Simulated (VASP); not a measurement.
# Ta2O5 (Pmm2) in VASP: single point with PBEsol

Aim: the single point of Ta2O5 with PBEsol.

Everything below comes from runs of VASP 6.6.1. Logs are shortened: lines on timing, memory, paths and dates and some standing lists are left out, and cuts for length are marked.

## 1. The cell of the first run

It takes space group Pmm2 (No. 25, orthorhombic). The conventional cell has a = 3.670 Å, b = 3.859 Å, c = 14.367 Å, α = 90.00°, β = 90.00°, γ = 90.00°. Ta (site symmetry mm2) has 4 O at 1.93 to 2.17 Å within 2.6 Å. Ta (site symmetry mm2) has 6 O at 1.93 to 2.17 Å within 2.6 Å. Within 2.4 Å of Ta (site symmetry mm2) lie 6 O at 1.83 to 2.06 Å. Within 2.4 Å of Ta (site symmetry mm2) lie 6 O at 1.83 to 2.06 Å. Within 2.6 Å of O (site symmetry mm2) lie 2 Ta at 1.93 Å. Within 2.6 Å of O (site symmetry mm2) lie 2 Ta at 1.93 Å. Within 3.0 Å of O (site symmetry mm2) lie 3 Ta at 2.06 to 2.17 Å and 8 O at 2.76 to 2.90 Å. O (site symmetry mm2) has 3 Ta at 2.06 to 2.17 Å and 9 O at 2.31 to 2.90 Å within 3.0 Å.

## 2. Single point, PBEsol (the distance across one plane changed)

INCAR reads:

```
SYSTEM = Ta2O5
  PREC = Accurate
  ENCUT = 520
  EDIFF = 1E-6
  ISMEAR = 0
  SIGMA = 0.03
  LREAL = .FALSE.
  LASPH = .TRUE.
  NELM = 60
  ALGO = Normal
  ISIF = 2
  LWAVE = .FALSE.
  LCHARG = .FALSE.
  GGA = PS
  NBANDS = 65
```

KPOINTS reads:

```
regular mesh
0
G
  9 9 3
  0 0 0
```

POSCAR reads:

```
Ta2O5
1.0
   -3.6699850995      0.0000000000      0.0000000000
    0.0000000000     -3.8590866788      0.0000000000
    0.0000000000      0.0000000000     14.3669648015
Ta O
4 10
Direct
    0.5000000000      0.0000000000      0.0401226029
    0.5000000000      0.0000000000      0.4879195098
    0.0000000000      0.0000000000      0.7118179633
    0.0000000000      0.0000000000      0.2640210564
    0.5000000000      0.5000000000      0.0401226029
    0.5000000000      0.5000000000      0.4879195098
    0.0000000000      0.0000000000      0.1203902150
    0.0000000000      0.0000000000      0.5681871220
    0.0000000000      0.5000000000      0.7118179633
    0.0000000000      0.5000000000      0.2640210564
    0.5000000000      0.0000000000      0.7118179633
    0.5000000000      0.0000000000      0.2640210564
    0.0000000000      0.0000000000      0.8554488047
    0.0000000000      0.0000000000      0.4076518977
```

Potentials or basis: VASP PAW PBE potentials, release 64 (Ta_pv, O).

On the command line:

```sh
cat potpaw_PBE.64/Ta_pv/POTCAR potpaw_PBE.64/O/POTCAR > POTCAR
mpirun -np 1 vasp_std > vasp.out
```

OUTCAR:

```text
SYSTEM = Ta2O5
   PREC = Accurate
   ENCUT = 520
   EDIFF = 1E-6
   ISMEAR = 0
   LREAL = .FALSE.
   LASPH = .TRUE.
   NELM = 60
   ISIF = 2
   GGA = PS

 ion  position               nearest neighbor table
   1  0.500  0.000  0.040-   5 1.93   5 1.93   7 2.17   7 2.17
   2  0.500  0.000  0.488-   6 1.93   6 1.93  14 2.17  14 2.17   8 2.17   8 2.17
   3  0.000  0.000  0.712-  11 1.83  11 1.83   9 1.93   9 1.93   8 2.06  13 2.06
   4  0.000  0.000  0.264-  12 1.83  12 1.83  10 1.93  10 1.93  14 2.06   7 2.06
   5  0.500  0.500  0.040-   1 1.93   1 1.93
   6  0.500  0.500  0.488-   2 1.93   2 1.93
   7  0.000  0.000  0.120-   4 2.06   1 2.17   1 2.17
   8  0.000  0.000  0.568-   3 2.06   2 2.17   2 2.17
   9  0.000  0.500  0.712-   3 1.93   3 1.93
  10  0.000  0.500  0.264-   4 1.93   4 1.93
  11  0.500  0.000  0.712-   3 1.83   3 1.83
  12  0.500  0.000  0.264-   4 1.83   4 1.83
  13  0.000  0.000  0.855-   3 2.06
  14  0.000  0.000  0.408-   4 2.06   2 2.17   2 2.17

  LATTYP: Found a simple orthorhombic cell.
 ALAT       =     3.6699850995
 B/A-ratio  =     1.0515265251
 C/A-ratio  =     3.9147201997

  Lattice vectors:

 A1 = (  -3.6699850995,   0.0000000000,   0.0000000000)
 A2 = (   0.0000000000,  -3.8590866788,   0.0000000000)
 A3 = (   0.0000000000,   0.0000000000,  14.3669648015)

Analysis of symmetry for initial positions (statically):
=====================================================================
 Subroutine PRICEL returns:
 Original cell was already a primitive cell.

 Routine SETGRP: Setting up the symmetry group for a
 simple orthorhombic supercell.

 Subroutine GETGRP returns: Found  4 space group operations
 (whereof  4 operations were pure point group operations)
 out of a pool of  8 trial point group operations.

The static configuration has the point symmetry C_2v.

Analysis of symmetry for dynamics (positions and initial velocities):
=====================================================================
 Subroutine PRICEL returns:
 Original cell was already a primitive cell.

 Routine SETGRP: Setting up the symmetry group for a
 simple orthorhombic supercell.

 Subroutine GETGRP returns: Found  4 space group operations
 (whereof  4 operations were pure point group operations)
 out of a pool of  8 trial point group operations.

The dynamic configuration has the point symmetry C_2v.

 Subroutine INISYM returns: Found  4 space group operations
 (whereof  4 operations are pure point group operations),
 and found     1 'primitive' translations

----------------------------------------------------------------------------------------

                                     Primitive cell

  volume of cell :     203.4763

  direct lattice vectors                    reciprocal lattice vectors
    -3.669985099  0.000000000  0.000000000    -0.272480670  0.000000000  0.000000000
     0.000000000 -3.859086679  0.000000000     0.000000000 -0.259128670  0.000000000
     0.000000000  0.000000000 14.366964801     0.000000000  0.000000000  0.069604124

  length of vectors
     3.669985099  3.859086679 14.366964801     0.272480670  0.259128670  0.069604124

  position of ions in fractional coordinates (direct lattice)
     0.500000000  0.000000000  0.040122603
     0.500000000  0.000000000  0.487919510
     0.000000000  0.000000000  0.711817963
     0.000000000  0.000000000  0.264021056
     0.500000000  0.500000000  0.040122603
     0.500000000  0.500000000  0.487919510
     0.000000000  0.000000000  0.120390215
     0.000000000  0.000000000  0.568187122
     0.000000000  0.500000000  0.711817963
     0.000000000  0.500000000  0.264021056
     0.500000000  0.000000000  0.711817963
     0.500000000  0.000000000  0.264021056
     0.000000000  0.000000000  0.855448805
     0.000000000  0.000000000  0.407651898

  ion indices of the primitive-cell ions
   primitive index   ion index
                 1           1
                 2           2
                 3           3
                 4           4
                 5           5
                 6           6
                 7           7
                 8           8
                 9           9
                10          10
                11          11
                12          12
                13          13
                14          14

----------------------------------------------------------------------------------------

 KPOINTS: regular mesh

Automatic generation of k-mesh.
 Grid dimensions read from file:
 generate k-points for:    9    9    3

 Generating k-lattice:

  Cartesian coordinates                     Fractional coordinates (reciprocal lattice)
    -0.030275630  0.000000000  0.000000000     0.111111111  0.000000000  0.000000000
     0.000000000 -0.028792074  0.000000000     0.000000000  0.111111111  0.000000000
     0.000000000  0.000000000  0.023201375     0.000000000  0.000000000  0.333333333

  Length of vectors
     0.030275630  0.028792074  0.023201375

  Shift w.r.t. Gamma in fractional coordinates (k-lattice)
     0.000000000  0.000000000  0.000000000

 Subroutine IBZKPT returns following result:
 ===========================================

 Found     50 irreducible k-points:

 Following reciprocal coordinates:
            Coordinates               Weight
  0.000000  0.000000  0.000000      1.000000
  0.111111  0.000000  0.000000      2.000000
  0.222222  0.000000  0.000000      2.000000
  0.333333  0.000000  0.000000      2.000000
  0.444444  0.000000  0.000000      2.000000
  0.000000  0.111111  0.000000      2.000000
[... 16 lines left out ...]
  0.222222  0.444444  0.000000      4.000000
  0.333333  0.444444  0.000000      4.000000
 [... further k-points ...]
   k-points           NKPTS =     50   k-points in BZ     NKDIM =     50   number of bands    NBANDS=     65
   number of dos      NEDOS =    301   number of ions     NIONS =     14
   total plane-waves  NPLWV =  90720
   dimension x,y,z NGX =    28 NGY =   30 NGZ =  108
   dimension x,y,z NGXF=    56 NGYF=   60 NGZF=  216
   ions per type =               4  10
   NGX,Y,Z   is equivalent  to a cutoff of  12.68, 12.92, 12.50 a.u.
   NGXF,Y,Z  is equivalent  to a cutoff of  25.37, 25.85, 24.99 a.u.
 SYSTEM =  Ta2O5
   PREC   = accura    normal or accurate (medium, high low for compatibility)
   ISTART =      0    job   : 0-new  1-cont  2-samecut
   ICHARG =      2    charge: 1-file 2-atom 10-const
   ISPIN  =      1    spin polarized calculation?
   LNONCOLLINEAR =      F non collinear calculations
   LSORBIT =      F    spin-orbit coupling
   LASPH  =      T    aspherical Exc in radial PAW
   ENCUT  =  520.0 eV  38.22 Ry    6.18 a.u.   6.82  7.18 26.71*2*pi/ulx,y,z
   NELM   =     60;   NELMIN=  2; NELMDL= -5     # of ELM steps
   EDIFF  = 0.1E-05   stopping-criterion for ELM
   LREAL  =      F    real-space projection
   EDIFFG = 0.1E-04   stopping-criterion for IOM
   NSW    =      0    number of steps for IOM
   IBRION =     -1    ionic relax: 0-MD 1-quasi-New 2-CG
   NFREE  =      0    steps in history (QN), initial steepest desc. (CG)
   ISIF   =      2    stress and relaxation
   ISYM   =      2    0-nonsym 1-usesym 2-fastsym
   POTIM  = 0.5000    time-step for ionic-motion
   TEBEG  =    0.0;   TEEND  =   0.0 temperature during run
   PSTRESS=    0.0 pullay stress
   NELECT =     104.0000    total number of electrons
   NUPDOWN=      -1.0000    fix difference up-down
   EMIN   =  10.00;   EMAX   =-10.00  energy-range for DOS
   EFERMI =   0.00;   METHOD = LEGACY
   ISMEAR =     0;   SIGMA  =   0.03  broadening in eV -4-tet -1-fermi 0-gaus
   EFERMI_NEDOS =   21; number of points for ismear=-14 and -15
   IALGO  =     38    algorithm
   IMIX   =      4    mixing-type and parameters
     AMIX     =   0.40;   BMIX     =  1.00
     AMIX_MAG =   1.60;   BMIX_MAG =  1.00
  volume/ion in A,a.u.               =      14.53        98.08
  Fermi-wavevector in a.u.,A,eV,Ry     =   1.308925  2.473509 23.310642  1.713284
  Thomas-Fermi vector in A             =   2.439558
   LORBIT       =      0    0 simple, 1 ext, 2 COOP (PROOUT), +10 PAW based schemes
   GGA     = PS    functional components
   LHFCALC =     F    Hartree Fock is set to
   AEXX    =    0.0000 exact exchange contribution
   IVDW    =     0    specifies the selected vdW correction
   LEPSILON=     F    determine dielectric tensor
   LRPA    =     F    only Hartree local field effects (RPA)
 non-spin polarized calculation
 Gauss-broadening in eV      SIGMA  =   0.03
  energy-cutoff  :      520.00
  volume of cell :      203.48
 maximum number of plane-waves:      5509
 NGX is ok and might be reduce to    28
   NGX = 13   NGY = 15   NGZ = 53

 number of electron     104.0000018 magnetization

 Free energy of the ion-electron system (eV)
  ---------------------------------------------------
  ext. energy  EPLUGINS =         0.00000000
  ---------------------------------------------------
  free energy    TOTEN  =      -132.89427728 eV

  energy without entropy =     -132.89175573  energy(sigma->0) =     -132.89301650

 E-fermi :   1.6460     XC(G=0): -10.0161

 val. band max:        1.6256757607   @ k =   0.4444   0.3333   0.0000
 cond. band min:       1.6521244773   @ k =   0.0000   0.0000   0.0000
 fundamental gap:      0.0264487166
 Fermi energy:         1.6459792443

 k-point     1 :       0.0000    0.0000    0.0000
  band No.  band energies     occupation
      1     -35.4563      2.00000
      2     -35.4423      2.00000
      3     -35.3412      2.00000
      4     -35.1668      2.00000
      5     -34.8888      2.00000
      6     -34.7745      2.00000
[... 1597 lines left out ...]
     63       6.5898      0.00000
     64       7.3642      0.00000

 [... further k-points ...]

 [bands above 64 left out]

------------------------ aborting loop because EDIFF is reached ----------------------------------------

  FORCE on cell =-STRESS in cart. coord.  units (eV):
  Direction    XX          YY          ZZ          XY          YZ          ZX
  --------------------------------------------------------------------------------------
  -------------------------------------------------------------------------------------
  Total        7.2110413      1.3461243    -14.7487456      0.0000000      0.0000000      0.0000000
  in kB       56.7799107     10.5994147   -116.1319732      0.0000000      0.0000000      0.0000000
  external PRESSURE =     -16.2508826 kB  Pullay stress =       0.0000000 kB

 VOLUME and BASIS-vectors are now :
 -----------------------------------------------------------------------------
  energy-cutoff  :      520.00
  volume of cell :      203.48
      direct lattice vectors                 reciprocal lattice vectors
    -3.669985099  0.000000000  0.000000000    -0.272480670  0.000000000  0.000000000
     0.000000000 -3.859086679  0.000000000     0.000000000 -0.259128670  0.000000000
     0.000000000  0.000000000 14.366964801     0.000000000  0.000000000  0.069604124

 POSITION                                       TOTAL-FORCE (eV/Angst)
 -----------------------------------------------------------------------------------
     -1.83499      0.00000      0.57644         0.000000      0.000000      0.638693
     -1.83499      0.00000      7.00992         0.000000      0.000000      1.209004
      0.00000      0.00000     10.22666         0.000000      0.000000      3.358167
      0.00000      0.00000      3.79318         0.000000      0.000000      1.706895
     -1.83499     -1.92954      0.57644         0.000000      0.000000     -0.422608
     -1.83499     -1.92954      7.00992         0.000000      0.000000     -0.201828
      0.00000      0.00000      1.72964         0.000000      0.000000     -3.940028
      0.00000      0.00000      8.16312         0.000000      0.000000     -0.842554
      0.00000     -1.92954     10.22666         0.000000      0.000000     -0.509331
      0.00000     -1.92954      3.79318         0.000000      0.000000     -0.298990
     -1.83499      0.00000     10.22666         0.000000      0.000000     -0.938524
     -1.83499      0.00000      3.79318         0.000000      0.000000     -0.257564
      0.00000      0.00000     12.29020         0.000000      0.000000      1.424115
      0.00000      0.00000      5.85672         0.000000      0.000000     -0.925445
 -----------------------------------------------------------------------------------
    total drift:                               -0.000000      0.000000     -0.001602

  FREE ENERGIE OF THE ION-ELECTRON SYSTEM (eV)
  ---------------------------------------------------
  free  energy   TOTEN  =      -132.8942772753 eV

  energy  without entropy=     -132.8917557292  energy(sigma->0) =     -132.89301650
```

Wall time 31 min (1 thread of Intel Xeon 8259CL, shared host); peak memory 0.61 GiB.

What came out:

```yaml
Free_energy: -132.8943 eV
Pressure: -1.6 GPa
Largest_force: 3.940 eV/Å
Band_gap_on_the_k_mesh: zero (bands 52 and 53 overlap by 0.39 eV)
```

Forces in eV/Å, atoms in the order of the input:
```
Ta   0.000  0.000  0.639
Ta   0.000  0.000  1.209
Ta   0.000  0.000  3.358
Ta   0.000  0.000  1.707
O    0.000  0.000 -0.423
O    0.000  0.000 -0.202
O    0.000  0.000 -3.940
O    0.000  0.000 -0.843
O    0.000  0.000 -0.509
O    0.000  0.000 -0.299
O    0.000  0.000 -0.939
O    0.000  0.000 -0.258
O    0.000  0.000  1.424
O    0.000  0.000 -0.925
```

Stress tensor (GPa, compression positive):
```
  5.68   0.00   0.00
  0.00   1.06   0.00
  0.00   0.00 -11.61
```

Levels at points of the mesh, in eV from the Fermi level:
| k point | band 50 | band 51 | band 52 | band 53 | band 54 | band 55 |
| --- | --- | --- | --- | --- | --- | --- |
| (0.00, 0.00, 0.00) | -0.75 | -0.46 | -0.45 | 0.01 | 0.08 | 0.25 |

Caveat: the cell differs from its parent crystal (the distance across one plane changed); the stress differs along the axes, from -12 to 6 GPa; the PAW data sets were made with another functional, which shifts forces and pressure a little; spin-orbit coupling is left out, which moves the levels of the heavy elements.

The gap in the log of VASP goes by the Fermi energy; the results here count the filled bands.